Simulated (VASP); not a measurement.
# LaP (strained measured structure), PBE single-point calculation: the unnamed code's output and VASP's

```
La P
1.0
     0.00000    3.03744    3.18506
     3.03744    0.00000    3.18506
     3.03744    3.03744    0.00000
La P
1 1
Direct
  0.00000 0.00000 0.00000
  0.50000 0.50000 0.50000
```

The unnamed code printed

```
SCF 1 converged in 6 iterations: F = -7008.891483 eV  dr2 = 2.39e-9
  greatest PAW one-centre occupation: 0.972 electrons in one spin orbital (limit 2), on the La atom at site 0 (counted from 0), in its partial waves of l = 0
NSCF: frozen V_eff on 7 k-points
SCF converged after 6 iterations
Free energy (F): -7008.891483 eV
Harris-Foulkes:  -7008.891483 eV  (|F-HF|=4.37e-11)
Internal energy: -7008.891232 eV  (E = F + TS)
E sigma→0 (E₀):  -7008.891357 eV
Entropy (-TS):   -0.000251 eV (-0.125 meV/atom)
Fermi energy:    8.246623 eV
--- Per-component energies (eV) ---
  E_band       = -51.912772
  E_kinetic    = 258.756745
  E_local      = -420.593365  (includes V_loc(G=0)·N_el)
  E_nonlocal   = 129.678380
  E_hartree    = 129.491439
  E_xc         = -199.971813
  E_vxc        = -207.100118  (∫ρ·V_xc dr)
  E_paw        = -5986.083458  (= ΣΔE_a)
  E_vpaw       = -71.636611  (= ΣTr[D̂ρ^β])
  E_aug_tail   = 0.000003  (compensation charges beyond the density's cutoff)
  E_ewald      = -920.169164
  E_smearing   = -0.000251  (= −TS)
  E_closure    = 0.000000  (closes the sum)
  Σ components = -7008.891483   (vs F -7008.891483, Δ=0.00e0)
--- Forces (eV/Å), atoms counted from 1 ---
  atom   1  La    -0.00000000    -0.00000000    -0.00000000
  atom   2  P      0.00000000    -0.00000000     0.00000000
  max |Σ_I F_I| component: 2.37e-30 eV/Å
--- Stress (GPa, compression-positive) ---
       -1.954108       0.000000       0.000000
        0.000000      -1.954108       0.000000
        0.000000       0.000000      -6.268601
  P = ⅓ Tr σ = -3.3923 GPa (-33.923 kbar)
--- Band table (eV; the first three rows and the last of 59) ---
  k-point 0: bands = ["-23.8516", "-7.3846", "-7.3731", "-7.3731", "-0.8541", "8.1687", "8.2792", "8.2792", "9.7275", "10.0919", "10.0919", "10.4773"]
  k-point 1: bands = ["-23.8467", "-7.4597", "-7.3897", "-7.3765", "-0.6822", "7.5938", "7.8364", "7.8941", "9.8636", "10.1066", "10.2400", "10.6911"]
  k-point 2: bands = ["-23.8348", "-7.6489", "-7.4101", "-7.3845", "-0.2575", "6.5061", "7.2164", "7.2530", "10.0136", "10.4097", "10.5080", "10.8253"]
  k-point 58: bands = ["-23.8126", "-7.7500", "-7.5015", "-7.5015", "-0.4833", "6.9761", "8.0603", "8.0603", "8.2371", "10.7934", "10.8311", "10.8427"]
```

Each program uses its own PAW datasets. VASP's cell holds 16 valence electrons and the unnamed code's 16. The unnamed code's stress includes a Pulay correction; VASP's doesn't.

Q: What does VASP give for the same cell and level of theory?

A: gap between bands v and c -0.05 eV (bands overlap: a metal); least direct gap 0.18 eV; pressure -3.5 GPa.

From OUTCAR

```
k-points           NKPTS =     59   k-points in BZ     NKDIM =     59   number of bands    NBANDS=     15

   NELECT =      16.0000    total number of electrons

   dimension x,y,z NGX =    36 NGY =   36 NGZ =   32
   dimension x,y,z NGXF=    72 NGYF=   72 NGZF=   64

  energy-cutoff  :      520.00
  volume of cell :       58.77
      direct lattice vectors                 reciprocal lattice vectors
     0.000000000  3.037438773  3.185058298    -0.164612372  0.164612372  0.156982998
     3.037438773  0.000000000  3.185058298     0.164612372 -0.164612372  0.156982998
     3.037438773  3.037438773  0.000000000     0.164612372  0.164612372 -0.156982998

 k-points in reciprocal lattice and weights: KPOINTS created by Atomic Simulation Env
   0.00000000  0.00000000  0.00000000       0.002
   0.12500000  0.00000000  0.00000000       0.016
   0.25000000  0.00000000  0.00000000       0.016
   0.37500000  0.00000000  0.00000000       0.016
   0.50000000  0.00000000  0.00000000       0.008
   0.12500000  0.12500000  0.00000000       0.004
   0.25000000  0.12500000  0.00000000       0.016
   0.37500000  0.12500000  0.00000000       0.016
   ...

 E-fermi :   5.9140

 k-point     1 :       0.0000    0.0000    0.0000
  band No.  band energies     occupation
      1     -26.2034      2.00000
      2      -9.7362      2.00000
      3      -9.7239      2.00000
      4      -9.7239      2.00000
      5      -3.1885      2.00000
      6       5.8409      1.94939
      7       5.9516      0.26405
      8       5.9516      0.26404
      9       7.3929      0.00000
     10       7.7571      0.00000
     11       7.7571      0.00000
     12       8.1418      0.00000
     13       8.2769      0.00000
     14       8.5072      0.00000
     15       8.7250      0.00000

 k-point     2 :       0.1250    0.0000    0.0000
  band No.  band energies     occupation
      1     -26.1985      2.00000
      2      -9.8104      2.00000
      3      -9.7410      2.00000
      4      -9.7273      2.00000
      5      -3.0172      2.00000
      6       5.2622      2.00000
      7       5.5054      2.00000
      8       5.5633      2.00000
      9       7.5383      0.00000
     10       7.7810      0.00000
     11       7.9116      0.00000
     12       8.3831      0.00000
     13       8.4539      0.00000
     14       8.5762      0.00000
     15       8.7335      0.00000

 k-point     3 :       0.2500    0.0000    0.0000
  band No.  band energies     occupation
      1     -26.1866      2.00000
      2      -9.9990      2.00000
      3      -9.7614      2.00000
      4      -9.7353      2.00000
      5      -2.5941      2.00000
      6       4.1722      2.00000
      7       4.8834      2.00000
      8       4.9202      2.00000
      9       7.7007      0.00000
     10       8.1021      0.00000
     11       8.2039      0.00000
     12       8.5431      0.00000
     13       8.6142      0.00000
     14       8.6144      0.00000
     15       8.7380      0.00000

 k-point     4 :       0.3750    0.0000    0.0000
  band No.  band energies     occupation
      1     -26.1747      2.00000
      2     -10.1745      2.00000
      3      -9.7814      2.00000
      4      -9.7433      2.00000
      5      -2.1427      2.00000
      6       3.2963      2.00000
      7       4.4456      2.00000
      8       4.4566      2.00000
      9       7.9880      0.00000
     10       8.3257      0.00000
     11       8.3594      0.00000
     12       8.5875      0.00000
     13       8.6266      0.00000
     14       8.6730      0.00000
     15       8.7420      0.00000

 k-point     5 :       0.5000    0.0000    0.0000
  band No.  band energies     occupation
      1     -26.1697      2.00000
      2     -10.2438      2.00000
      3      -9.7896      2.00000
      4      -9.7466      2.00000
      5      -1.9408      2.00000
      6       2.9557      2.00000
      7       4.2924      2.00000
      8       4.2934      2.00000
      9       8.1591      0.00000
     10       8.3775      0.00000
     11       8.3950      0.00000
     12       8.5983      0.00000
     13       8.6296      0.00000
     14       8.6875      0.00000
     15       8.7436      0.00000

 k-point     6 :       0.1250    0.1250    0.0000
  band No.  band energies     occupation
      1     -26.1977      2.00000
      2      -9.8053      2.00000
      3      -9.7429      2.00000
      4      -9.7429      2.00000
      5      -3.0258      2.00000
      6       4.8269      2.00000
      7       5.8143      1.98640
      8       5.8143      1.98640
      9       7.0483      0.00000
     10       8.0951      0.00000
     11       8.0951      0.00000
     12       8.4206      0.00000
     13       8.5069      0.00000
     14       8.5322      0.00000
     15       8.8101      0.00000

 ...

  Total       -0.7622877     -0.7622877     -2.3382247      0.0000000     -0.0000000      0.0000000
  in kB      -20.7810278    -20.7810278    -63.7432750      0.0000000     -0.0000000      0.0000000
  external PRESSURE =     -35.1017769 kB  Pullay stress =       0.0000000 kB

 POSITION                                       TOTAL-FORCE (eV/Angst)
 -----------------------------------------------------------------------------------
      0.00000      0.00000      0.00000         0.000000     -0.000000     -0.000000
      3.03744      3.03744      3.18506        -0.000000      0.000000      0.000000
 -----------------------------------------------------------------------------------
    total drift:                                0.000000      0.000000      0.000000

  FREE ENERGIE OF THE ION-ELECTRON SYSTEM (eV)
  ---------------------------------------------------
  free  energy   TOTEN  =       -13.3815006354 eV

  energy  without entropy=      -13.3812577693  energy(sigma->0) =      -13.38137920
```

Run time: the PBE single point behind this (2 atoms in its input) needed 70 s (wall time) on one MPI rank of Intel Xeon Platinum 8488C. Launch command: `mpirun -np 1 vasp_std`. The host was shared, so the time is rough.
